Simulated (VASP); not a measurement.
# CdSi15C16 (a cell with a defect) in VASP: a series of runs

CdSi15C16 (a cell with a defect) is run at these levels: PBE; tasks: electric field gradients.

Program: VASP 6.6.1. These are calculated values, not measurements. Logs are shortened: lines on timing, memory, paths and dates and some standing lists are left out, and cuts for length are marked.

## 1. The cell of the first run

The cell holds a defect, 32 atoms: a = 6.188 Å, b = 6.188 Å, c = 10.129 Å, α = 90.00°, β = 90.00°, γ = 120.00°.

## 2. Electric field gradients, PBE, collinear spin

INCAR

```
SYSTEM = CdSi15C16
PREC = Accurate ; ENCUT = 520
EDIFF = 1E-8 ; ISMEAR = 0
SIGMA = 0.01 ; LREAL = .False.
LASPH = .True. ; NELM = 200
ALGO = Normal ; ISIF = 2
LWAVE = .False. ; LCHARG = .False.
ISPIN = 2 ; MAGMOM = 0 0 0 0 0 0 0 0 0 0 0 0.01 0 0 0 0.04 0.01 0.23 0.13 0.03 0 0.01 0.01 0.05 0.01 0 0 0 0.04 0 0.01 0.03
LORBIT = 11 ; NUPDOWN = 1.0
GGA = PE ; LEFG = .True.
NELECT = 135.0 ; NBANDS = 94
GGA_COMPAT = .False.
```

KPOINTS

```
Automatic mesh
0
Gamma
  1 1 1
  0.25 0.25 0.25
```

POSCAR

```
CdSi15C16
1.0
    6.1879230256      0.0000000581      0.0000000000
   -3.0939615631      5.3588985078      0.0000000000
    0.0000000000      0.0000000000     10.1287833594
Si Cd C
15 1 16
Direct
    0.3353750559      0.1644023796      0.9374666895
    0.0019400853     -0.0028767522      0.6927745343
   -0.0044917954     -0.0035561635      0.1834534102
    0.3352257718      0.6656254761      0.9372086226
    0.1731240815      0.8427259918      0.4337472127
   -0.0012680758      0.5009532374      0.6946264668
   -0.0044401684      0.5038173961      0.1849882459
    0.8340516401      0.1646685047      0.9373649499
    0.6546754377      0.3239233248      0.4333120525
    0.5009447465     -0.0017670835      0.6881909937
    0.4993843149     -0.0009156138      0.1852387564
    0.8363063099      0.6667664389      0.9401351271
    0.6683974206      0.8311783680      0.4370204830
    0.5063241786      0.4997259866      0.6928352576
    0.5036023887      0.5036847777      0.1836968981
    0.1676942235      0.3362460578      0.4368514895
    0.3369071042      0.1644456070      0.7508937926
    0.1632433963      0.3351170904      0.2259234506
   -0.0200492052     -0.0380406622      0.5098324152
    0.0006959809     -0.0009077390     -0.0014132698
    0.3359505905      0.6646291528      0.7492269891
    0.1656178839      0.8368161331      0.2485442408
   -0.0332594471      0.5295591820      0.5108790911
    0.0006479155      0.4992551489     -0.0009144991
    0.8349501818      0.1642978384      0.7495071828
    0.6627412773      0.3330583314      0.2485169555
    0.5007079560     -0.0024786407      0.5014243123
    0.5006382459     -0.0016331774     -0.0002643382
    0.8365921486      0.6661471561      0.7577762954
    0.6648988619      0.8339371691      0.2495743399
    0.5414013255      0.5216523261      0.5113727376
    0.5014701682      0.4995427576     -0.0017988855
```

Potentials or basis: VASP PAW PBE potentials, release 64 (Si, Cd, C).

Launch:

```bash
cat potpaw_PBE.64/Si/POTCAR potpaw_PBE.64/Cd/POTCAR potpaw_PBE.64/C/POTCAR > POTCAR
mpirun -np 1 vasp_std > vasp.out
```

OUTCAR:

```text
SYSTEM = CdSi15C16
   PREC = Accurate
   ENCUT = 520
   EDIFF = 1E-8
   ISMEAR = 0
   LREAL = .False.
   LASPH = .True.
   NELM = 200
   ISIF = 2
   ISPIN = 2
   LORBIT = 11
   NUPDOWN = 1.0
   GGA = PE
   NELECT = 135.0

 ion  position               nearest neighbor table
   1  0.335  0.164  0.937-  28 1.88  17 1.89  20 1.90  32 1.90   2 3.06  14 3.06  11 3.07  12 3.08
                             8 3.08   4 3.09   3 3.09  15 3.09  10 3.09   4 3.10   8 3.10  12 3.10
   2  0.002  0.997  0.693-  19 1.86  25 1.88  17 1.89  29 1.89   1 3.06   6 3.06   8 3.06  12 3.07
                            14 3.07  10 3.08  10 3.10  14 3.12   6 3.13  13 3.15  16 3.17
   3  0.996  0.996  0.183-  18 1.87  20 1.87  22 1.89  30 1.89  12 3.03  15 3.05   7 3.05   8 3.06
                            11 3.08   1 3.09   5 3.10  13 3.11  11 3.11   7 3.14  15 3.14  16 3.15
   4  0.335  0.666  0.937-  32 1.89  28 1.89  24 1.90  21 1.90   6 3.05  15 3.06  14 3.06  11 3.08
                             1 3.09   8 3.09  10 3.09  12 3.09  12 3.10   8 3.10   7 3.10   1 3.10
   5  0.173  0.843  0.434-  19 1.86  22 1.88  23 1.88  27 1.89   9 2.98  11 3.07  16 3.07  13 3.09
                             3 3.10  13 3.10   7 3.11  16 3.12  10 3.12
   6  0.999  0.501  0.695-  29 1.87  25 1.89  23 1.89  21 1.89  14 3.04  12 3.05   4 3.05   8 3.05
                             2 3.06  10 3.09  10 3.10   2 3.13  14 3.14  16 3.16
   7  0.996  0.504  0.185-  18 1.85  24 1.88  26 1.90  22 1.90  12 3.02  15 3.04   3 3.05  11 3.09
                            11 3.10   8 3.10   4 3.10   5 3.11   9 3.11  16 3.13   3 3.14  15 3.14
   8  0.834  0.165  0.937-  20 1.89  28 1.90  24 1.90  25 1.90   6 3.05   3 3.06   2 3.06   1 3.08
                            11 3.09   4 3.09  12 3.09  10 3.09   7 3.10  12 3.10   4 3.10   1 3.10
   9  0.655  0.324  0.433-  31 1.86  26 1.87  23 1.87  27 1.88   5 2.98  16 3.05  11 3.06  15 3.09
                            13 3.09  13 3.10   7 3.11  10 3.12  16 3.14
  10  0.501  0.998  0.688-  17 1.88  21 1.89  27 1.89  25 1.89   2 3.08  14 3.09   1 3.09   4 3.09
                             8 3.09   6 3.09   6 3.10  14 3.10   2 3.10  13 3.11   9 3.12   5 3.12
  11  0.499  0.999  0.185-  28 1.88  30 1.89  22 1.90  26 1.90   9 3.06   5 3.07   1 3.07   3 3.08
                            15 3.08   4 3.08   8 3.09   7 3.09   7 3.10  15 3.11   3 3.11  13 3.12
  12  0.836  0.667  0.940-  29 1.85  24 1.88  20 1.88  32 1.89   7 3.02   3 3.03  15 3.04   6 3.05
                            14 3.07   2 3.07   1 3.08   8 3.09   4 3.09   4 3.10   8 3.10   1 3.10
  13  0.668  0.831  0.437-  31 1.83  19 1.83  30 1.90  27 1.91  16 3.08   5 3.09   9 3.09   9 3.10
                             5 3.10  16 3.11  15 3.11   3 3.11  10 3.11  11 3.12  14 3.14   2 3.15
  14  0.506  0.500  0.693-  31 1.85  21 1.89  29 1.89  17 1.89   6 3.04   1 3.06   4 3.06  12 3.07
                             2 3.07  10 3.09  10 3.10   2 3.12  13 3.14   6 3.14  16 3.16
  15  0.504  0.504  0.184-  18 1.87  32 1.88  26 1.89  30 1.89   7 3.04  12 3.04   3 3.05   4 3.06
                            11 3.08   1 3.09   9 3.09  13 3.11  11 3.11  16 3.13   3 3.14   7 3.14
  16  0.168  0.336  0.437-  18 2.14  19 2.14  31 2.14  23 2.24   9 3.05   5 3.07  13 3.08  13 3.11
                             5 3.12  15 3.13   7 3.13   9 3.14   3 3.15   6 3.16  14 3.16   2 3.17
  17  0.337  0.164  0.751-  10 1.88   2 1.89   1 1.89  14 1.89
  18  0.163  0.335  0.226-   7 1.85   3 1.87  15 1.87  16 2.14
  19  0.980  0.962  0.510-  13 1.83   5 1.86   2 1.86  16 2.14
  20  0.001  0.999  0.999-   3 1.87  12 1.88   8 1.89   1 1.90
  21  0.336  0.665  0.749-  14 1.89   6 1.89  10 1.89   4 1.90
  22  0.166  0.837  0.249-   5 1.88   3 1.89   7 1.90  11 1.90
[... 8 lines left out ...]
  31  0.541  0.522  0.511-  13 1.83  14 1.85   9 1.86  16 2.14
  32  0.501  0.500  0.998-  15 1.88   4 1.89  12 1.89   1 1.90

  LATTYP: Found a hexagonal cell.
 ALAT       =     6.1879230256
 C/A-ratio  =     1.6368631797

  Lattice vectors:

 A1 = (   6.1879230256,   0.0000000581,   0.0000000000)
 A2 = (  -3.0939615631,   5.3588985078,   0.0000000000)
 A3 = (   0.0000000000,   0.0000000000,  10.1287833594)

Analysis of symmetry for initial positions (statically):
=====================================================================
 Subroutine PRICEL returns:
 Original cell was already a primitive cell.

 Routine SETGRP: Setting up the symmetry group for a
 hexagonal supercell.

 Subroutine GETGRP returns: Found  1 space group operations
 (whereof  1 operations were pure point group operations)
 out of a pool of 24 trial point group operations.

The static configuration has the point symmetry C_1 .

Analysis of symmetry for dynamics (positions and initial velocities):
=====================================================================
 Subroutine PRICEL returns:
 Original cell was already a primitive cell.

 Routine SETGRP: Setting up the symmetry group for a
 hexagonal supercell.
[... 225 lines left out ...]
      6      -5.1853      1.00000
[... 481 lines left out ...]
     78      13.1561      0.00000
     79      13.3716      0.00000
 Fermi energy:         7.3169416842

 spin component 2

 k-point     1 :       0.2500    0.2500    0.2500
  band No.  band energies     occupation
      1      -6.7436      1.00000
      2      -6.1994      1.00000
      3      -5.8428      1.00000
      4      -5.5877      1.00000
      5      -5.2956      1.00000
      6      -5.1293      1.00000
[... 481 lines left out ...]
     78      13.1857      0.00000
     79      13.3979      0.00000
 [bands above 79 left out]

------------------------ aborting loop because EDIFF is reached ----------------------------------------

  FORCE on cell =-STRESS in cart. coord.  units (eV):
  Direction    XX          YY          ZZ          XY          YZ          ZX
  --------------------------------------------------------------------------------------
  -------------------------------------------------------------------------------------
  Total       -3.4149537     -3.0056295      9.3848294     -0.0902697     -0.1877078      0.7669498
  in kB      -16.2898723    -14.3373308     44.7671291     -0.4306007     -0.8953963      3.6584727
  external PRESSURE =       4.7133086 kB  Pullay stress =       0.0000000 kB

 VOLUME and BASIS-vectors are now :
 -----------------------------------------------------------------------------
  energy-cutoff  :      520.00
  volume of cell :      335.88
      direct lattice vectors                 reciprocal lattice vectors
     6.187923026  0.000000058  0.000000000     0.161605112  0.093302757  0.000000000
    -3.093961563  5.358898508  0.000000000    -0.000000002  0.186605511  0.000000000
     0.000000000  0.000000000 10.128783359     0.000000000  0.000000000  0.098728541

 POSITION                                       TOTAL-FORCE (eV/Angst)
 -----------------------------------------------------------------------------------
      1.56662      0.88102      9.49540        -0.067754      0.114716      0.060313
     -3.07306      5.34348      7.01696         0.020605     -0.134171      0.082741
      3.07717      5.33984      1.85816        -0.000026     -0.026863      0.089622
      0.01493      3.56702      9.49278        -0.105424      0.034749     -0.049440
     -1.53608      4.51608      4.39333        -0.090347     -0.503969      0.192115
      4.63015      2.68456      7.03572         0.087490     -0.031343     -0.382738
[... 24 lines left out ...]
      1.73618      2.79548      5.17958         0.446346     -0.404435     -0.100605
      1.55749      2.67700     10.11056         0.097772     -0.039998      0.077937
 -----------------------------------------------------------------------------------
    total drift:                                0.000033     -0.000272     -0.004039

  FREE ENERGIE OF THE ION-ELECTRON SYSTEM (eV)
  ---------------------------------------------------
  free  energy   TOTEN  =      -243.1724180224 eV

  energy  without entropy=     -243.1724180224  energy(sigma->0) =     -243.17241802

 Electric field gradients (V/A^2)
---------------------------------------------------------------------
 ion       V_xx      V_yy      V_zz      V_xy      V_xz      V_yz
---------------------------------------------------------------------
   1       1.704     4.057    -5.762     2.342    -0.706     0.548
   2      -0.588     0.856    -0.268     0.863    -0.480    -7.266
   3       5.781     0.075    -5.856     0.524     0.506     5.024
   4       1.919     1.290    -3.208     1.963    -0.629     0.196
   5      -0.004    15.175   -15.171    -5.744     3.881    -0.131
   6      -5.501    -2.339     7.840     3.430    -5.441     2.918
[... 24 lines left out ...]
  31      29.758    -5.957   -23.800    19.277     8.616     5.147
  32       1.810     2.493    -4.302     0.096     0.299     0.484
---------------------------------------------------------------------

 Electric field gradients after diagonalization (V/A^2)
 (convention: |V_zz| > |V_xx| > |V_yy|)
----------------------------------------------------------------------
 ion       V_xx      V_yy      V_zz     asymmetry (V_yy - V_xx)/ V_zz
----------------------------------------------------------------------
   1       5.503     0.388    -5.891       0.868
   2      -7.002    -0.690     7.693       0.821
   3       5.949     2.778    -8.727       0.363
   4      -3.332    -0.279     3.611       0.845
   5     -16.156    -1.005    17.162       0.883
   6      -9.842    -0.161    10.003       0.968
[... 24 lines left out ...]
  31     -25.501   -14.237    39.738       0.283
  32       2.546     1.805    -4.350       0.170
----------------------------------------------------------------------

           NMR quadrupolar parameters

 Cq : quadrupolar parameter    Cq=e*Q*V_zz/h
 eta: asymmetry parameters     (V_yy - V_xx)/ V_zz
 Q  : nuclear electric quadrupole moment in mb (millibarn)
----------------------------------------------------------------------
 ion       Cq(MHz)       eta       Q (mb)
----------------------------------------------------------------------
   1      -0.014       0.868       1.000
   2       0.019       0.821       1.000
   3      -0.021       0.363       1.000
   4       0.009       0.845       1.000
   5       0.041       0.883       1.000
   6       0.024       0.968       1.000
[... 24 lines left out ...]
  31       0.096       0.283       1.000
  32      -0.011       0.170       1.000
----------------------------------------------------------------------

 total charge

# of ion       s       p       d       tot
------------------------------------------
    1        0.714   0.952   0.000   1.665
    2        0.718   0.958   0.000   1.676
    3        0.718   0.963   0.000   1.681
    4        0.714   0.949   0.000   1.663
    5        0.714   0.974   0.000   1.687
    6        0.718   0.956   0.000   1.675
[... 24 lines left out ...]
   31        0.887   1.614   0.000   2.502
   32        0.854   1.668   0.000   2.523
--------------------------------------------------
tot         25.076  41.302   9.522  75.900

 magnetization (x)

# of ion       s       p       d       tot
------------------------------------------
    1       -0.000  -0.001   0.000  -0.001
    2        0.000   0.003   0.000   0.003
    3       -0.002  -0.002   0.000  -0.003
    4       -0.000  -0.001   0.000  -0.001
    5       -0.000  -0.001   0.000  -0.001
    6        0.000   0.002   0.000   0.003
[... 24 lines left out ...]
   31        0.002   0.046   0.000   0.049
   32        0.002   0.028   0.000   0.030
--------------------------------------------------
tot          0.014   0.535   0.027   0.575
```

Run time: 8.2 min. Hardware: 1 thread of Intel Xeon Platinum 8559C (Emerald Rapids), shared host; peak memory 0.7 GiB.

What came out:

| Item | Value |
| --- | --- |
| Free energy | -243.1724 eV |
| Largest force | 0.915 eV/Å |
| Net moment | 1.00 μB per cell |
| Site moments | Si -0.00, +0.00, +0.01 (each value once); Cd +0.09; C +0.01, +0.20, +0.05, +0.03, +0.00, +0.02 (each value once) μB |
| Largest electric field gradient by atom | Si -5.9, +7.7, -8.7, +3.6, +17.2, +10.0, -8.5, -3.7, +18.8, -2.3, -10.0, -13.4, -13.6, -8.2, -8.8; Cd +58.8; C -4.9, +25.4, +39.0, -4.7, -4.3, -4.6, +52.0, -4.2, -4.8, -6.9, -5.9, -14.8, -3.7, +39.7 (each value once) V/Å² |
| Valence electrons inside the program's atomic spheres | Si 1.67, 1.68, 1.66, 1.69, 1.70 (each value once); Cd 10.55; C 2.52, 2.48, 2.50, 2.53, 2.51, 2.44, 2.55 (each value once) |

Forces in eV/Å, atoms in the order of the input:
```
Si  -0.068  0.115  0.060
Si   0.021 -0.134  0.083
Si   0.000 -0.027  0.090
Si  -0.105  0.035 -0.049
Si  -0.090 -0.504  0.192
Si   0.087 -0.031 -0.383
Si  -0.140  0.098 -0.058
Si  -0.144  0.084 -0.052
Si   0.432  0.407  0.280
Si   0.143 -0.050 -0.027
Si  -0.153  0.093  0.001
Si  -0.184 -0.094 -0.022
Si  -0.630  0.461 -0.477
Si  -0.018  0.014  0.325
Si  -0.086 -0.033 -0.048
Cd  -0.563  0.300  0.025
C   -0.150  0.081 -0.145
C    0.215 -0.014 -0.083
C    0.444 -0.193  0.219
C    0.073  0.021  0.011
C   -0.144  0.066  0.110
C    0.151 -0.099 -0.052
C    0.419 -0.182 -0.117
C    0.049 -0.020 -0.010
C   -0.153  0.090  0.108
C    0.090 -0.091 -0.075
C   -0.062 -0.003 -0.010
C    0.101 -0.015 -0.005
C   -0.248  0.158  0.023
C    0.172 -0.091  0.108
C    0.446 -0.404 -0.101
C    0.098 -0.040  0.078
```

Electric field gradients, principal values (V/Å²):
| atom | least | middle | greatest (by size) |
| --- | --- | --- | --- |
| 1 Si | 0.388 | 5.503 | -5.891 |
| 2 Si | -0.690 | -7.002 | 7.693 |
| 3 Si | 2.778 | 5.949 | -8.727 |
| 4 Si | -0.279 | -3.332 | 3.611 |
| 5 Si | -1.005 | -16.156 | 17.162 |
| 6 Si | -0.161 | -9.842 | 10.003 |
| 7 Si | 1.280 | 7.221 | -8.501 |
| 8 Si | 0.262 | 3.460 | -3.722 |
| 9 Si | -1.879 | -16.954 | 18.833 |
| 10 Si | 0.200 | 2.110 | -2.310 |
| 11 Si | 2.893 | 7.148 | -10.042 |
| 12 Si | 4.728 | 8.684 | -13.411 |
| 13 Si | 1.367 | 12.224 | -13.591 |
| 14 Si | 2.021 | 6.221 | -8.242 |
| 15 Si | 3.840 | 4.920 | -8.760 |
| 16 Cd | -13.910 | -44.910 | 58.819 |
| 17 C | 1.366 | 3.540 | -4.905 |
| 18 C | -12.053 | -13.383 | 25.436 |
| 19 C | -14.425 | -24.625 | 39.050 |
| 20 C | 1.840 | 2.867 | -4.707 |
| 21 C | 0.926 | 3.338 | -4.264 |
| 22 C | 1.810 | 2.829 | -4.639 |
| 23 C | -19.772 | -32.270 | 52.042 |
| 24 C | 1.889 | 2.354 | -4.243 |
| 25 C | 1.207 | 3.029 | -4.236 |
| 26 C | 1.921 | 2.866 | -4.787 |
| 27 C | 2.124 | 4.763 | -6.888 |
| 28 C | 2.673 | 3.219 | -5.892 |
| 29 C | 7.249 | 7.514 | -14.763 |
| 30 C | 1.401 | 2.314 | -3.714 |
| 31 C | -14.237 | -25.501 | 39.738 |
| 32 C | 1.805 | 2.546 | -4.350 |

Caveat: the k points lie up to 1.17 Å⁻¹ apart; the cell carries a net charge on a neutralising background, which shifts energy and pressure; the cell is charged against a uniform background, so pressure and absolute levels hang on convention; without QUAD_EFG the Cq values of the log hold for a quadrupole moment of 1 mb, not for the nuclei; the total moment is fixed, so each spin has its own Fermi level.

(Continued in part 2 of 3.)
